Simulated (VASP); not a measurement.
# AlAg: equation of state with r2SCAN

AlAg:

```xyz
2
Lattice="2.9120 0.0000 0.0000 -1.4560 2.5219 0.0000 0.0000 0.0000 4.4746" Properties=species:S:1:pos:R:3 pbc="T T T"
Ag    1.4560    0.8406    0.0000
Al    0.0000    0.0000    2.2373
```

The cell comes from a database or a generator and needn't be the stable form of this composition.

* Program: VASP 6.6.1
* Task: equation of state
* Functional: r2SCAN
* Potentials or basis: VASP PAW PBE potentials, release 64 (Ag, Al)
* Cutoff: 520 eV
* k mesh: 8 × 8 × 6
* Occupations: fermi-dirac, width 0.05 eV
* Spin: no spin polarisation
* Ladder: gaps
* Further INCAR settings: ALGO = Normal; EDIFF = 1e-06

The equilibrium volume is 16.46 Å³/atom and the bulk modulus at fixed shape and positions is 101 GPa. The pressure derivative of the bulk modulus is 5.0 (rough: it moves with the points fitted).

Energy against volume, from the lowest point:
| volume (Å³/atom) | energy (meV/atom) |
| --- | --- |
| 15.773 | 9.71 |
| 16.102 | 2.50 |
| 16.430 | 0.00 |
| 16.759 | 1.65 |
| 17.088 | 7.02 |

All runs of the series together: 2.7 min on 1 thread of Intel(R) Xeon(R) Platinum 8488C (Sapphire Rapids), on a shared host.

Caveat: the cell was scaled at fixed shape and fractional positions, which overstates the stiffness of a crystal with free parameters, most of all of layers and chains; the PAW data sets were made with another functional, which shifts forces and pressure a little.
